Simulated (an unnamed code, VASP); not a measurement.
# BiBrO in two plane-wave programs, part 2 of 2

Wanted: the spread between two codes on one cell, functional and k mesh. The cell is taken from a series of runs on this material, whose earlier steps may have relaxed, scaled, displaced or heated it; both programs get it as it stands.

VASP 6.6.1 and the unnamed code.

So far. Step 2 (VASP: single point, PBE): The run ends at a pressure of 4.02 GPa, with forces up to 0.45 eV/Å.

### 3. The unnamed code: single point, PBE

Level of this step: the unnamed code beside VASP: Kohn-Sham DFT, plane waves, PBE (unnamed code).

Unnamed-code runs on PAW files that the input asks for by source.

The same cell, functional and mesh now go to the unnamed code, which takes its cutoff from its data sets.

input.yaml reads:

```yaml
crystal:
  lattice:
    - [3.916, 3.916, 0.0]
    - [3.916, -3.916, 0.0]
    - [0.0, 0.0, -8.077]
  atoms:
    - { symbol: Bi, position: [0.25, 0.75, 0.846] }
    - { symbol: Bi, position: [0.75, 0.25, 0.846] }
    - { symbol: Bi, position: [0.25, 0.25, 0.154] }
    - { symbol: Bi, position: [0.75, 0.75, 0.154] }
    - { symbol: Br, position: [0.25, 0.75, 0.347] }
    - { symbol: Br, position: [0.75, 0.25, 0.347] }
    - { symbol: Br, position: [0.25, 0.25, 0.653] }
    - { symbol: Br, position: [0.75, 0.75, 0.653] }
    - { symbol: O, position: [0.0, 0.0, 0.0] }
    - { symbol: O, position: [0.5, 0.5, 0.0] }
    - { symbol: O, position: [0.5, 0.0, 0.0] }
    - { symbol: O, position: [0.0, 0.5, 0.0] }
kpoints:
  mp_grid: { grid: [4, 4, 4] }
scf:
  occupations: { method: fixed }
  n_extra_bands: 10
hamiltonian:
  xc: pbe
  pseudopotentials: { kind: paw, source: dft }
output:
  forces: true
  core_levels:
    shells: { Bi: ["4f"], Br: ["3d"] }
    counted_from: valence_top
    add_spin: false
```

On the command line:

```bash
$ dft run input.yaml --threads 4 --pin off --max-ram 8192MiB --backend cpu --events-out ev --progress --plain --runs-dir out
```

Numbers of over 12 decimals in the logs are rounded to 6 here.

The log of the run:

```text
scf.n_extra_bands = 10 over 92 filled bands (N_el = 184.0): the run solves 102 bands
Engine: dft, aarch64-unknown-linux-gnu
Pseudopotentials: kind: paw
Pseudopotential: Bi, paw, valence charge 23, recommended cutoff 500 eV (normal), Bi.paw
Pseudopotential: Br, paw, valence charge 17, recommended cutoff 680 eV (normal), Br.paw
Pseudopotential: O, paw, valence charge 6, recommended cutoff 930 eV (normal), O.paw
Functional definition: PBE
  parameter kappa = 0.804
  parameter beta = 0.066725
  exchange = pbe_x(kappa = kappa, mu = beta*pi^2/3)
  correlation = pbe_c(beta = beta)
Crystal: 12 atoms, lattice volume = 247.722 Å³
Basis set: ecut = 930 eV, 15953 PW (Γ), exchange–correlation on 128×128×180 points (8 copies of the dense FFT grid, shifted against one another)
Bands: 102, of which v1, the nominal top of the filled ones, is band 92 counted from 1 (91 counted from 0)
Symmetry: 32 space group operations
Space group: P4/nmm (ITA 129), of the structure as read, at distance tolerance 6.3e-5 Å
k-points: 18 of 64
Non-local potential: Bi, projectors of the file, l = 0: 3, l = 1: 3, l = 2: 3, l = 3: 2
Non-local potential: Br, projectors of the file, l = 0: 2, l = 1: 2, l = 2: 3, l = 3: 1
Non-local potential: O, projectors of the file, l = 0: 2, l = 1: 2, l = 2: 1
PAW form: soft (Blöchl's): semilocal exchange-correlation on the pseudo side does not see the compensation charge
PAW one-centre angular grid: Bi, 590 points (default); XC on 64 Gauss nodes
PAW one-centre angular grid: Br, 590 points (default); XC on 64 Gauss nodes
PAW one-centre angular grid: O, 110 points (default); XC on 64 Gauss nodes
Initial density: superposition of atomic densities (chi_scale 0.1, normalization cell, long waves kept (reshape's long-wave potential 0.33 eV rms))
Initial wavefunctions: pseudopotential atomic-orbital guess
Functional: x = pbe(κ = 0.804, μ = 0.219515), c = pbe(β = 0.066725)
SCF iter   1: F=—  HF=-91120.907708 eV  |F-HF|=—  |Δ(HF+E_count)|=         —  Δρ=7.21e-2  dr2=2.61e1  ethr=3.10e-3  ⟨swp⟩=4.9  Hψ=5679  notcnv=0  defer=117
preconditioner: auto → Resta (q_TF=auto, 2.596 Å⁻¹)  ε∞=5.0  [insulator: Δε(μ)=0.831 eV  Ē_g=9.900 eV  n_scr=74 (ndim 8)  ℏωp=19.9 eV  f_vac=0.041  ε∞_Penn≈5.0]
SCF iter   2: F=—  HF=-91115.628949 eV  |F-HF|=—  |Δ(HF+E_count)|=    5.28e0  Δρ=3.57e-2  dr2=2.36e0  ethr=3.10e-3  ⟨swp⟩=2.9  Hψ=3389  notcnv=0  defer=114
SCF iter   3: F=—  HF=-91114.987104 eV  |F-HF|=—  |Δ(HF+E_count)|=   6.42e-1  Δρ=1.62e-2  dr2=6.47e-1  ethr=1.28e-3  ⟨swp⟩=2.5  Hψ=3344  notcnv=0  defer=126
SCF iter   4: F=—  HF=-91114.873205 eV  |F-HF|=—  |Δ(HF+E_count)|=   1.14e-1  Δρ=7.73e-3  dr2=7.51e-2  ethr=3.52e-4  ⟨swp⟩=2.1  Hψ=2821  notcnv=0  defer=133
SCF iter   5: F=—  HF=-91114.885291 eV  |F-HF|=—  |Δ(HF+E_count)|=   1.21e-2  Δρ=1.79e-3  dr2=9.20e-3  ethr=4.08e-5  ⟨swp⟩=2.7  Hψ=3629  notcnv=0  defer=137
SCF iter   6: F=—  HF=-91114.885214 eV  |F-HF|=—  |Δ(HF+E_count)|=   7.75e-5  Δρ=5.55e-4  dr2=8.27e-4  ethr=5.00e-6  ⟨swp⟩=2.0  Hψ=3174  notcnv=0  defer=137
SCF iter   7: F=—  HF=-91114.885861 eV  |F-HF|=—  |Δ(HF+E_count)|=   6.47e-4  Δρ=1.63e-4  dr2=6.58e-5  ethr=4.50e-7  ⟨swp⟩=2.0  Hψ=3174  notcnv=0  defer=137
SCF iter   8: F=—  HF=-91114.886021 eV  |F-HF|=—  |Δ(HF+E_count)|=   1.60e-4  Δρ=5.04e-5  dr2=7.06e-6  ethr=3.58e-8  ⟨swp⟩=2.0  Hψ=3131  notcnv=0  defer=73
SCF iter   9: F=—  HF=-91114.886029 eV  |F-HF|=—  |Δ(HF+E_count)|=   7.93e-6  Δρ=1.10e-5  dr2=3.10e-7  ethr=3.84e-9  ⟨swp⟩=2.0  Hψ=2387  notcnv=0  defer=73
SCF iter  10: F=-91114.886030 eV  HF=-91114.886030 eV  |F-HF|=1.42e-8  |Δ(HF+E_count)|=   3.35e-7  Δρ=2.71e-6  dr2=2.10e-8  ethr=5.43e-11  ⟨swp⟩=10.9  Hψ=8584  notcnv=0
SCF 1 converged in 10 iterations: F = -91114.886030 eV  dr2 = 2.10e-8
  greatest PAW one-centre occupation: 1.000 electrons in one spin orbital (limit 2), on the Bi atom at site 3 (counted from 0), in its partial waves of l = 0
── core hole 1/2: 4f of Bi 0 ──
── 4f of Bi 0: 147.693 eV over the cell without the hole, in 10 iterations ──
── core hole 2/2: 3d of Br 4 ──
── 3d of Br 4: 56.540 eV over the cell without the hole, in 11 iterations ──
SCF converged after 10 iterations
Free energy (F): -91114.886030 eV
Harris-Foulkes:  -91114.886030 eV  (|F-HF|=1.42e-8)
Internal energy: -91114.886030 eV  (E = F + TS)
E sigma→0 (E₀):  -91114.886030 eV
Fermi energy:    9.440738 eV
--- Per-component energies (eV) ---
  E_band       = -5299.500062
  E_kinetic    = 4187.949351
  E_local      = -37061.695614  (includes V_loc(G=0)·N_el)
  E_nonlocal   = 3133.304987
  E_hartree    = 13565.779467
  E_xc         = -4035.624589
  E_vxc        = -2133.675692  (∫ρ·V_xc dr)
  E_paw        = -48438.404299  (= ΣΔE_a)
  E_vpaw       = -556.935756  (= ΣTr[D̂ρ^β])
  E_aug_tail   = -0.000099  (compensation charges beyond the density's cutoff)
  E_ewald      = -22466.195235
  E_smearing   = -0.000000  (= −TS)
  E_closure    = -0.000000  (closes the sum)
  Σ components = -91114.886030   (vs F -91114.886030, Δ=0.00e0)
--- Forces (eV/Å), atoms counted from 1 ---
  atom   1  Bi     0.00000000    -0.00000000     0.41196651
  atom   2  Bi     0.00000000    -0.00000000     0.41196651
  atom   3  Bi    -0.00000000     0.00000000    -0.41196651
  atom   4  Bi    -0.00000000     0.00000000    -0.41196651
  atom   5  Br     0.00000000     0.00000000     0.00911397
  atom   6  Br     0.00000000     0.00000000     0.00911397
  atom   7  Br    -0.00000000     0.00000000    -0.00911397
  atom   8  Br    -0.00000000     0.00000000    -0.00911397
  atom   9  O     -0.00000000     0.00000000     0.00000000
  atom  10  O     -0.00000000     0.00000000     0.00000000
  atom  11  O     -0.00000000     0.00000000    -0.00000000
  atom  12  O     -0.00000000     0.00000000    -0.00000000
  max |Σ_I F_I| component: 1.11e-16 eV/Å
--- Band table (eV; the first three rows and the last of 18) ---
  k-point 0: bands = [... 88 lower, 8.7419, 8.7498, 8.7498, 8.8537, 11.9370, 12.8599, 12.9148, 12.9148, ... 6 higher]
  k-point 1: bands = [... 88 lower, 8.5753, 8.9285, 8.9285, 9.1135, 11.8127, 12.5125, 13.2191, 13.2191, ... 6 higher]
  k-point 2: bands = [... 88 lower, 8.6052, 9.0493, 9.0493, 9.3645, 11.7423, 12.1080, 13.5853, 13.5853, ... 6 higher]
  k-point 17: bands = [... 88 lower, 9.4407, 9.4407, 9.4407, 9.4407, 13.7431, 13.7431, 13.7431, 13.7431, ... 6 higher]
--- Core levels from the valence top, as differences alone (as output.core_levels.counted_from types it; a hole's nearest image at 5.5 Å) ---
  the holes have no spin, as output.core_levels.add_spin types it
  atom         alike  shell      binding/eV   shift/eV difference/eV images/eV   SCF
  Bi 0             4     4f               –     +0.000       147.693         –    10
  Br 4             4     3d               –     +0.000        56.540         –    11
  the dataset of Bi with a 4f hole: scattering error 0.007 eV; free atom: Dirac core, large and small components
  the two lines of Bi's 4f: 4f5/2 +3.001 eV and 4f7/2 -2.251 eV off its levels, 3 : 4 in strength
  the dataset of Br with a 3d hole: scattering error 0.001 eV; free atom: Dirac core, large and small components
  the two lines of Br's 3d: 3d3/2 +0.616 eV and 3d5/2 -0.411 eV off its levels, 2 : 3 in strength
  the highest filled level without a hole stands at 9.4407 eV, at the point (-0.5000, -0.5000, -0.5000)
  the images' leading term is +3.0839 eV over the dielectric constant and drops out of the shifts between sites that screen alike; how each hole's potential is aligned does not: type output.core_levels.eps_inf
```

The job ended after 1.9 min (4 threads of Arm Neoverse V2, shared host; peak memory 2.7 GiB).

### 4. Side by side

Known differences besides the potentials themselves: fixed occupations in the unnamed code, narrow Gaussian smearing in VASP; the data sets hold 184 valence electrons in the unnamed code (on PAW files that the input asks for by source) and 112 in VASP; the cutoff is 930 eV in the unnamed code and 520 eV in VASP. Total energies have different zeros and are not compared.

Compared:

| quantity | unnamed code | VASP | difference |
| --- | --- | --- | --- |
| gap on the k mesh (eV) | 2.302 | 2.291 | +0.010 |

Forces on 7 of the 12 atoms, those with the largest forces and the largest differences (eV/Å; atoms numbered as in POSCAR):

| atom | unnamed code x, y, z | VASP x, y, z |
| --- | --- | --- |
| Bi1 | 0.000, 0.000, 0.412 | 0.000, 0.000, 0.454 |
| Bi2 | 0.000, 0.000, 0.412 | 0.000, 0.000, 0.454 |
| Bi3 | 0.000, 0.000, -0.412 | 0.000, 0.000, -0.454 |
| Bi4 | 0.000, 0.000, -0.412 | 0.000, 0.000, -0.454 |
| Br5 | 0.000, 0.000, 0.009 | 0.000, 0.000, 0.009 |
| Br6 | 0.000, 0.000, 0.009 | 0.000, 0.000, 0.009 |
| Br7 | 0.000, 0.000, -0.009 | 0.000, 0.000, -0.009 |

The forces differ by 14 meV/Å r.m.s., which is 9.3 % of the r.m.s. force of 0.151 eV/Å (both taken over all components). A gap on the mesh is an upper bound, since the band edges may lie between its points; neither run holds spin-orbit coupling, which can move the band edges of a compound of Bi.

### 5. Summary of results

| Quantity | Value |
| --- | --- |
| r.m.s. force difference (single point, PBE) | 14 meV/Å |

**Reading.** The r.m.s. force difference is 14 meV/Å (single point, PBE), beyond the 12 meV/Å picked in this series as the mark of a large difference. The data sets hold unlike numbers of valence electrons (184 in the unnamed code and 112 in VASP), so part of the differences may come from the potentials. What causes the difference of the single point, PBE pair stays open here. How closely two codes agree says nothing of how well the functional describes the real material.

[Lines on the potential files, build, host, timing and source positions are cut from VASP's logs without a mark.]

[Logs are printed without paths, hosts, clocks, repeated set-up lines and the standing remarks that a program may print on its own settings, such as how far it seeks lower states.]

[Hosts, paths, dates, database ids (printed as entryN), source tags and the programs' standing remarks are cut or masked in the printed files.]

[VASP runs that did not converge can be left out without a line of their own.]
